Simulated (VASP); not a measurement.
# Si31Mo (a cell with a defect) in VASP: further runs, part 2 of 3

VASP 6.6.1.

## 3. Single point, PBE

INCAR reads:

```
  PREC = Accurate
  ENCUT = 400
  EDIFF = 1E-6
  ISMEAR = 0
  SIGMA = 0.01
  LREAL = Auto
  LASPH = True
  NELM = 120
  ALGO = Normal
  ISIF = 2
  LWAVE = False
  LCHARG = False
  GGA = PE
  NELECT = 136.0
  NBANDS = 91
  GGA_COMPAT = False
```

KPOINTS reads:

```
Automatic mesh
0
Gamma
  1 1 1
  0.25 0.25 0.25
```

POSCAR reads:

```
Si31Mo
1.0
   -5.4697269702      5.4697269702      5.4697269702
    5.4697269702     -5.4697269702      5.4697269702
    5.4697269702      5.4697269702     -5.4697269702
Si Mo
31 1
Direct
   -0.0013669062     -0.0017557742      0.2499598625
   -0.0013285941      0.2495199668     -0.0012626917
    0.0011093852      0.4994811727      0.7513197048
    0.0010517740      0.7508117077      0.4999461457
    0.2500098588     -0.0016781892     -0.0011475286
    0.2486152791      0.2480948301      0.7498717578
    0.2433163670      0.4994634592      0.5000121740
    0.2486842619      0.7494586082      0.2487036911
    0.4998919538      0.0005742460      0.7512301909
    0.4999535972      0.2433515270      0.5001282950
    0.5000120633      0.4995305372      0.2436100900
    0.4999115148      0.7507616323      0.0010909955
    0.7511738426      0.0006347577      0.4999828483
    0.7497605712      0.2481456487      0.2487110440
    0.7511861444      0.4994457701      0.0011145209
    0.7559430102      0.7553480553      0.7558981201
   -0.0001337266     -0.0005007129      0.4998872037
   -0.0030183971      0.2457287325      0.2461993200
   -0.0000718896      0.4995040196      0.0000159957
    0.0027647381      0.7486233917      0.7490898680
    0.2461992467     -0.0032517250      0.2463477919
    0.2461897005      0.2457920836     -0.0028263518
    0.2507775005      0.4994054959      0.7537320082
    0.2507465263      0.7531686047      0.4999286166
    0.4998460597     -0.0005331844     -0.0000675793
    0.4999051835      0.2502867436      0.7537013146
    0.4999266679      0.7531977843      0.2507839897
    0.7489563703      0.0021273963      0.7490436694
    0.7535350130      0.2503870251      0.5000216874
    0.7536092065      0.4994538371      0.2508409645
    0.7489406852      0.7485191293      0.0026418927
    0.4993757264      0.4992677291      0.4995891472
```

Potentials or basis: VASP PAW PBE potentials, release 64 (Si, Mo_sv).

Command:

```console
> cat potpaw_PBE.64/Si/POTCAR potpaw_PBE.64/Mo_sv/POTCAR > POTCAR
> mpirun -np 1 vasp_std > vasp.out
```

OUTCAR:

```text
PREC = Accurate
   ENCUT = 400
   EDIFF = 1E-6
   ISMEAR = 0
   LREAL = Auto
   LASPH = True
   NELM = 120
   ISIF = 2
   GGA = PE
   NELECT = 136.0

 ion  position               nearest neighbor table
   1  0.999  0.998  0.250-  31 2.36  17 2.36  21 2.36  18 2.36
   2  0.999  0.250  0.999-  28 2.36  19 2.36  22 2.36  18 2.36
   3  0.001  0.499  0.751-  23 2.36  19 2.36  29 2.36  20 2.36
   4  0.001  0.751  0.500-  24 2.36  17 2.36  30 2.36  20 2.36
   5  0.250  0.998  0.999-  20 2.36  25 2.36  21 2.36  22 2.36
   6  0.249  0.248  0.750-  22 2.36  17 2.36  26 2.36  23 2.36
[... 24 lines left out ...]
  31  0.749  0.749  0.003-   1 2.36  12 2.36  15 2.36  16 2.38
  32  0.499  0.499  0.500-   7 2.43  11 2.43  10 2.43  16 2.43

  LATTYP: Found a body centered cubic cell.
 ALAT       =    10.9394539404

  Lattice vectors:

 A1 = (  -5.4697269702,   5.4697269702,   5.4697269702)
 A2 = (   5.4697269702,  -5.4697269702,   5.4697269702)
 A3 = (   5.4697269702,   5.4697269702,  -5.4697269702)

Analysis of symmetry for initial positions (statically):
=====================================================================
 Subroutine PRICEL returns:
 Original cell was already a primitive cell.

 Routine SETGRP: Setting up the symmetry group for a
 body centered cubic supercell.

 Subroutine GETGRP returns: Found  1 space group operations
 (whereof  1 operations were pure point group operations)
 out of a pool of 48 trial point group operations.

The static configuration has the point symmetry C_1 .

Analysis of symmetry for dynamics (positions and initial velocities):
=====================================================================
 Subroutine PRICEL returns:
 Original cell was already a primitive cell.

 Routine SETGRP: Setting up the symmetry group for a
 body centered cubic supercell.

[... 162 lines left out ...]
  Fermi-wavevector in a.u.,A,eV,Ry     =   0.969621  1.832319 12.791728  0.940165
  Thomas-Fermi vector in A             =   2.099689
   LORBIT       =      0    0 simple, 1 ext, 2 COOP (PROOUT), +10 PAW based schemes
   GGA     = PE    functional components
   LHFCALC =     F    Hartree Fock is set to
   AEXX    =    0.0000 exact exchange contribution
   IVDW    =     0    specifies the selected vdW correction
   LEPSILON=     F    determine dielectric tensor
   LRPA    =     F    only Hartree local field effects (RPA)
 non-spin polarized calculation
 Gauss-broadening in eV      SIGMA  =   0.01
  energy-cutoff  :      400.00
  volume of cell :      654.57
 maximum number of plane-waves:     11872
 NGX is ok and might be reduce to    64
   NGX = 31   NGY = 31   NGZ = 31

 number of electron     135.9999987 magnetization

 Free energy of the ion-electron system (eV)
  ---------------------------------------------------
  ext. energy  EPLUGINS =         0.00000000
  ---------------------------------------------------
  free energy    TOTEN  =      -184.80403399 eV

  energy without entropy =     -184.80403399  energy(sigma->0) =     -184.80403399

 E-fermi :   5.1664     XC(G=0):  -9.3326

 val. band max:        4.9486248096   @ k =   0.2500   0.2500   0.2500
 cond. band min:       5.2651951129   @ k =   0.2500   0.2500   0.2500
 fundamental gap:      0.3165703033
 Fermi energy:         5.1663921341

 k-point     1 :       0.2500    0.2500    0.2500
  band No.  band energies     occupation
      1     -55.1759      2.00000
      2     -29.3187      2.00000
      3     -29.3164      2.00000
      4     -29.3149      2.00000
      5      -5.3221      2.00000
      6      -5.3216      2.00000
[... 72 lines left out ...]
     79       7.3709      0.00000
     80       7.4124      0.00000
 [bands above 80 left out]

------------------------ aborting loop because EDIFF is reached ----------------------------------------

  FORCE on cell =-STRESS in cart. coord.  units (eV):
  Direction    XX          YY          ZZ          XY          YZ          ZX
  --------------------------------------------------------------------------------------
  -------------------------------------------------------------------------------------
  Total      -15.2593612    -15.2501277    -15.2522471     -0.0152678      0.0072685     -0.0556231
  in kB      -37.3499479    -37.3273472    -37.3325347     -0.0373706      0.0177910     -0.1361473
  external PRESSURE =     -37.3366099 kB  Pullay stress =       0.0000000 kB

 VOLUME and BASIS-vectors are now :
 -----------------------------------------------------------------------------
  energy-cutoff  :      400.00
  volume of cell :      654.57
      direct lattice vectors                 reciprocal lattice vectors
    -5.469726970  5.469726970  5.469726970     0.000000000  0.091412241  0.091412241
     5.469726970 -5.469726970  5.469726970     0.091412241  0.000000000  0.091412241
     5.469726970  5.469726970 -5.469726970     0.091412241  0.091412241  0.000000000

 POSITION                                       TOTAL-FORCE (eV/Angst)
 -----------------------------------------------------------------------------------
      1.36509      1.36934      9.55516         0.001256     -0.000176     -0.000586
      1.36517      9.56047      1.36445         0.000232     -0.004374     -0.001231
      6.83547      1.38356     -1.37142         0.000386     -0.003340      0.001186
      6.83555     -1.36641      1.37792        -0.002752      0.002608      0.003311
      9.55651      1.37039      1.36458         0.000066     -0.001086      0.001508
      4.09875      4.10444     -1.38473         0.002703     -0.001431      0.000902
[... 24 lines left out ...]
      0.01214      0.01676      8.17625        -0.002662      0.001608      0.003686
      2.73203      2.73321      2.72969         0.001253      0.003414      0.001091
 -----------------------------------------------------------------------------------
    total drift:                               -0.000734     -0.000646     -0.002308

  FREE ENERGIE OF THE ION-ELECTRON SYSTEM (eV)
  ---------------------------------------------------
  free  energy   TOTEN  =      -184.8040339932 eV

  energy  without entropy=     -184.8040339932  energy(sigma->0) =     -184.80403399
```

Run time: 4.8 min. Hardware: 1 thread of Intel Xeon 8259CL, shared host; peak memory 0.53 GiB.

Results:

* Free energy: -184.8040 eV
* Largest force: 0.012 eV/Å

Forces in eV/Å, atoms in the order of the input:
```
Si   0.001  0.000 -0.001
Si   0.000 -0.004 -0.001
Si   0.000 -0.003  0.001
Si  -0.003  0.003  0.003
Si   0.000 -0.001  0.002
Si   0.003 -0.001  0.001
Si   0.005 -0.005 -0.005
Si   0.000 -0.003 -0.002
Si   0.003  0.000 -0.001
Si  -0.009  0.005 -0.007
Si  -0.005 -0.009  0.005
Si   0.005 -0.001 -0.002
Si   0.001 -0.001  0.004
Si   0.000 -0.002  0.002
Si   0.002  0.001  0.000
Si   0.008  0.006  0.007
Si   0.000  0.001 -0.004
Si   0.001  0.002  0.001
Si  -0.002  0.001 -0.002
Si   0.003  0.000 -0.004
Si  -0.002  0.003  0.002
Si  -0.001  0.002  0.000
Si  -0.002 -0.005  0.002
Si   0.000 -0.001 -0.002
Si   0.000  0.003 -0.002
Si  -0.002 -0.002  0.001
Si   0.000  0.002 -0.003
Si  -0.001  0.004  0.002
Si  -0.003  0.003 -0.003
Si  -0.001 -0.002  0.000
Si  -0.003  0.002  0.004
Mo   0.001  0.003  0.001
```

Levels at points of the mesh, in eV from the Fermi level:
```tsv
k point	band 65	band 66	band 67	band 68	band 69	band 70	band 71	band 72
(0.25, 0.25, 0.25)	-0.36	-0.22	-0.22	-0.22	0.10	0.10	1.77	1.77
```

Caveat: the k points lie up to 0.81 Å⁻¹ apart, too coarse for converged energies, forces and pressures; the cell carries a net charge on a neutralising background, which shifts energy and pressure; the cell is charged against a uniform background, so pressure and absolute levels hang on convention.

## 4. Single point, r2SCAN

POSCAR reads:

```
Si31Mo
1.0
   -5.4697269702      5.4697269702      5.4697269702
    5.4697269702     -5.4697269702      5.4697269702
    5.4697269702      5.4697269702     -5.4697269702
Si Mo
31 1
Direct
    0.0003057532     -0.0000633634      0.2498898290
    0.0004753705      0.2505215323     -0.0005068800
   -0.0004770201      0.4995471154      0.7496769292
   -0.0004002290      0.7502810479      0.4990333753
    0.2508950348     -0.0000992824     -0.0007629295
    0.2491992162      0.2489466038      0.7477691351
    0.2493759970      0.4999567021      0.4992244646
    0.2491681126      0.7484903432      0.2482323617
    0.5000566353     -0.0006796006      0.7497063458
    0.4998755704      0.2487291096      0.4989965280
    0.4999235729      0.4994252247      0.2481012573
    0.5000638466      0.7502335522     -0.0011108907
    0.7505391583     -0.0006474973      0.4990961605
    0.7490410876      0.2489537325      0.2483028654
    0.7504952621      0.4995927058     -0.0013696136
    0.7503149144      0.7500120821      0.7493249729
   -0.0002178651     -0.0004339596      0.4988765228
   -0.0011172454      0.2500526145      0.2495518016
   -0.0001971604      0.4993379646     -0.0010449219
    0.0011709466      0.7511358837      0.7505780023
    0.2502415485     -0.0017806946      0.2491966293
    0.2502922771      0.2498451532     -0.0024946100
    0.2483739581      0.4997584716      0.7488471391
    0.2483855222      0.7495283359      0.4990154104
    0.4999165083     -0.0005183209     -0.0010454182
    0.4998962476      0.2479897861      0.7487166987
    0.4999546293      0.7492850912      0.2476014353
    0.7516856869      0.0009726736      0.7507324068
    0.7496797552      0.2481053414      0.4989392700
    0.7497814549      0.4996395367      0.2474550288
    0.7515429563      0.7512096416      0.0001468385
    0.4996947332      0.4993111131      0.4987004546
```

INCAR.step1 reads:

```
SYSTEM = Si31Mo
PREC     = Accurate       ! precision mode
ENCUT    = 440            ! plane-wave cutoff, eV
ISMEAR   = -1             ! smearing method
SIGMA    = 0.01           ! smearing width, eV
LREAL    = Auto         
LASPH    = .True.         ! aspherical terms in the spheres
NELM     = 120            ! most SCF steps
NELECT   = 140.0        
NBANDS   = 91             ! bands
GGA      = PE             ! functional
ALGO     = Normal         ! electronic algorithm
EDIFF    = 1E-5           ! SCF threshold, eV
LWAVE    = .True.         ! write WAVECAR
LCHARG   = .False.        ! write CHGCAR
GGA_COMPAT= .False.
```

INCAR.step2 reads:

```
SYSTEM = Si31Mo
PREC     = Accurate       ! precision mode
ENCUT    = 440            ! plane-wave cutoff, eV
EDIFF    = 1E-6           ! SCF threshold, eV
ISMEAR   = -1             ! smearing method
SIGMA    = 0.01           ! smearing width, eV
LREAL    = Auto         
LASPH    = .True.         ! aspherical terms in the spheres
NELM     = 120            ! most SCF steps
ALGO     = Normal         ! electronic algorithm
ISIF     = 2              ! what is computed and relaxed
LWAVE    = .False.        ! write WAVECAR
LCHARG   = .False.        ! write CHGCAR
METAGGA  = R2SCAN         ! meta-GGA
LMIXTAU  = .True.       
NELECT   = 140.0        
NBANDS   = 91             ! bands
ISTART   = 1            
GGA_COMPAT= .False.
```

KPOINTS is that of step 3.

Command:

```console
> cat potpaw_PBE.64/Si/POTCAR potpaw_PBE.64/Mo_sv/POTCAR > POTCAR
> cp INCAR.step1 INCAR
> mpirun -np 1 vasp_std > vasp.out
> cp INCAR.step2 INCAR
> mpirun -np 1 vasp_std > vasp.out
```

It took 16 min on 1 thread of Intel Xeon 8259CL, shared host; peak memory 0.76 GiB.

The run converged. Its results:

```yaml
Free_energy: -281.5272 eV
Largest_force: 0.062 eV/Å
```

Forces in eV/Å, atoms in the order of the input:
```
Si  -0.006 -0.003 -0.012
Si  -0.005 -0.011 -0.008
Si  -0.007  0.009  0.012
Si  -0.006  0.008  0.009
Si  -0.008 -0.006 -0.007
Si   0.010  0.010 -0.009
Si   0.023 -0.030 -0.035
Si   0.007 -0.006  0.010
Si   0.008 -0.008  0.005
Si  -0.031  0.027 -0.023
Si  -0.026 -0.027  0.031
Si   0.006  0.000 -0.005
Si   0.006 -0.009  0.010
Si  -0.009  0.005  0.006
Si   0.005  0.009 -0.003
Si   0.031  0.037  0.038
Si  -0.003  0.002  0.001
Si   0.008 -0.007 -0.001
Si   0.005 -0.003  0.004
Si   0.012  0.000  0.001
Si   0.000  0.008 -0.003
Si  -0.002 -0.003  0.007
Si  -0.002 -0.010 -0.001
Si   0.001  0.000 -0.014
Si   0.006  0.004  0.002
Si  -0.011  0.003 -0.001
Si  -0.014 -0.005  0.003
Si   0.001  0.007 -0.001
Si  -0.003  0.003 -0.020
Si  -0.004 -0.015 -0.001
Si   0.005  0.005  0.005
Mo   0.002  0.002  0.000
```

Levels at points of the mesh, in eV from the Fermi level:
```tsv
k point	band 67	band 68	band 69	band 70	band 71	band 72	band 73	band 74
(0.25, 0.25, 0.25)	-1.35	-1.35	-0.25	-0.25	1.03	1.03	1.03	1.10
```

Caveat: the k points lie up to 0.81 Å⁻¹ apart, too coarse for converged energies, forces and pressures; the cell carries a net charge on a neutralising background, which shifts energy and pressure; the cell is charged against a uniform background, so pressure and absolute levels hang on convention; the PAW data sets were made with another functional, which shifts forces and pressure a little.

## 5. Single point, r2SCAN

POSCAR reads:

```
Si31Mo
1.0
   -5.4697269702      5.4697269702      5.4697269702
    5.4697269702     -5.4697269702      5.4697269702
    5.4697269702      5.4697269702     -5.4697269702
Si Mo
31 1
Direct
   -0.0013669062     -0.0017557742      0.2499598625
   -0.0013285941      0.2495199668     -0.0012626917
    0.0011093852      0.4994811727      0.7513197048
    0.0010517740      0.7508117077      0.4999461457
    0.2500098588     -0.0016781892     -0.0011475286
    0.2486152791      0.2480948301      0.7498717578
    0.2433163670      0.4994634592      0.5000121740
    0.2486842619      0.7494586082      0.2487036911
    0.4998919538      0.0005742460      0.7512301909
    0.4999535972      0.2433515270      0.5001282950
    0.5000120633      0.4995305372      0.2436100900
    0.4999115148      0.7507616323      0.0010909955
    0.7511738426      0.0006347577      0.4999828483
    0.7497605712      0.2481456487      0.2487110440
    0.7511861444      0.4994457701      0.0011145209
    0.7559430102      0.7553480553      0.7558981201
   -0.0001337266     -0.0005007129      0.4998872037
   -0.0030183971      0.2457287325      0.2461993200
   -0.0000718896      0.4995040196      0.0000159957
    0.0027647381      0.7486233917      0.7490898680
    0.2461992467     -0.0032517250      0.2463477919
    0.2461897005      0.2457920836     -0.0028263518
    0.2507775005      0.4994054959      0.7537320082
    0.2507465263      0.7531686047      0.4999286166
    0.4998460597     -0.0005331844     -0.0000675793
    0.4999051835      0.2502867436      0.7537013146
    0.4999266679      0.7531977843      0.2507839897
    0.7489563703      0.0021273963      0.7490436694
    0.7535350130      0.2503870251      0.5000216874
    0.7536092065      0.4994538371      0.2508409645
    0.7489406852      0.7485191293      0.0026418927
    0.4993757264      0.4992677291      0.4995891472
```

INCAR.step1 reads:

```
SYSTEM = Si31Mo
PREC = Accurate
ENCUT = 440
ISMEAR = -1
SIGMA = 0.01
LREAL = Auto
LASPH = .TRUE.
NELM = 120
NELECT = 136.0
NBANDS = 91
GGA = PE
ALGO = Normal
EDIFF = 1E-5
LWAVE = .TRUE.
LCHARG = .FALSE.
GGA_COMPAT = .FALSE.
```

INCAR.step2 reads:

```
SYSTEM = Si31Mo
PREC = Accurate
ENCUT = 440
EDIFF = 1E-6
ISMEAR = -1
SIGMA = 0.01
LREAL = Auto
LASPH = .TRUE.
NELM = 120
ALGO = Normal
ISIF = 2
LWAVE = .FALSE.
LCHARG = .FALSE.
METAGGA = R2SCAN
LMIXTAU = .TRUE.
NELECT = 136.0
NBANDS = 91
ISTART = 1
GGA_COMPAT = .FALSE.
```

KPOINTS is that of step 4.

Command:

```console
> cat potpaw_PBE.64/Si/POTCAR potpaw_PBE.64/Mo_sv/POTCAR > POTCAR
> cp INCAR.step1 INCAR
> mpirun -np 1 vasp_std > vasp.out
> cp INCAR.step2 INCAR
> mpirun -np 1 vasp_std > vasp.out
```

Run time: 19 min. Hardware: 1 thread of Intel Xeon 8259CL, shared host; peak memory 0.77 GiB.

Results (log left out):

```
Free energy   : -303.6735 eV
Largest force : 0.172 eV/Å
```

Forces on the atoms (eV/Å):
```
Si   0.006  0.006  0.042
Si   0.006  0.041  0.005
Si   0.005 -0.046 -0.004
Si   0.003 -0.003 -0.043
Si   0.043  0.004  0.006
Si  -0.003 -0.006  0.043
Si   0.098 -0.098 -0.098
Si  -0.004  0.042 -0.006
Si  -0.041  0.004 -0.004
Si  -0.101  0.097 -0.099
Si  -0.098 -0.102  0.098
Si  -0.041 -0.006  0.004
Si  -0.003  0.002 -0.041
Si   0.043 -0.007 -0.004
Si  -0.003 -0.041  0.004
Si   0.098  0.098  0.097
Si   0.001  0.002 -0.003
Si  -0.039  0.004  0.003
Si  -0.001  0.001 -0.001
Si  -0.038 -0.003 -0.006
Si   0.000 -0.037  0.004
Si   0.002  0.004 -0.040
Si  -0.003  0.036  0.004
Si  -0.001  0.002  0.039
Si   0.000  0.003 -0.001
Si   0.039 -0.003  0.004
Si   0.041  0.004 -0.005
Si  -0.003 -0.038  0.000
Si  -0.001  0.001  0.039
Si   0.002  0.039 -0.001
Si  -0.005 -0.001 -0.037
Mo   0.001  0.004  0.001
```

Levels at points of the mesh, in eV from the Fermi level:
| k point | band 66 | band 67 | band 68 | band 69 | band 70 | band 71 |
| --- | --- | --- | --- | --- | --- | --- |
| (0.25, 0.25, 0.25) | -0.20 | -0.20 | -0.20 | 0.20 | 0.20 | 1.94 |

Caveat: the k points lie up to 0.81 Å⁻¹ apart, too coarse for converged energies, forces and pressures; the cell carries a net charge on a neutralising background, which shifts energy and pressure; the cell is charged against a uniform background, so pressure and absolute levels hang on convention; the PAW data sets were made with another functional, which shifts forces and pressure a little.

(Continued in part 3 of 3.)
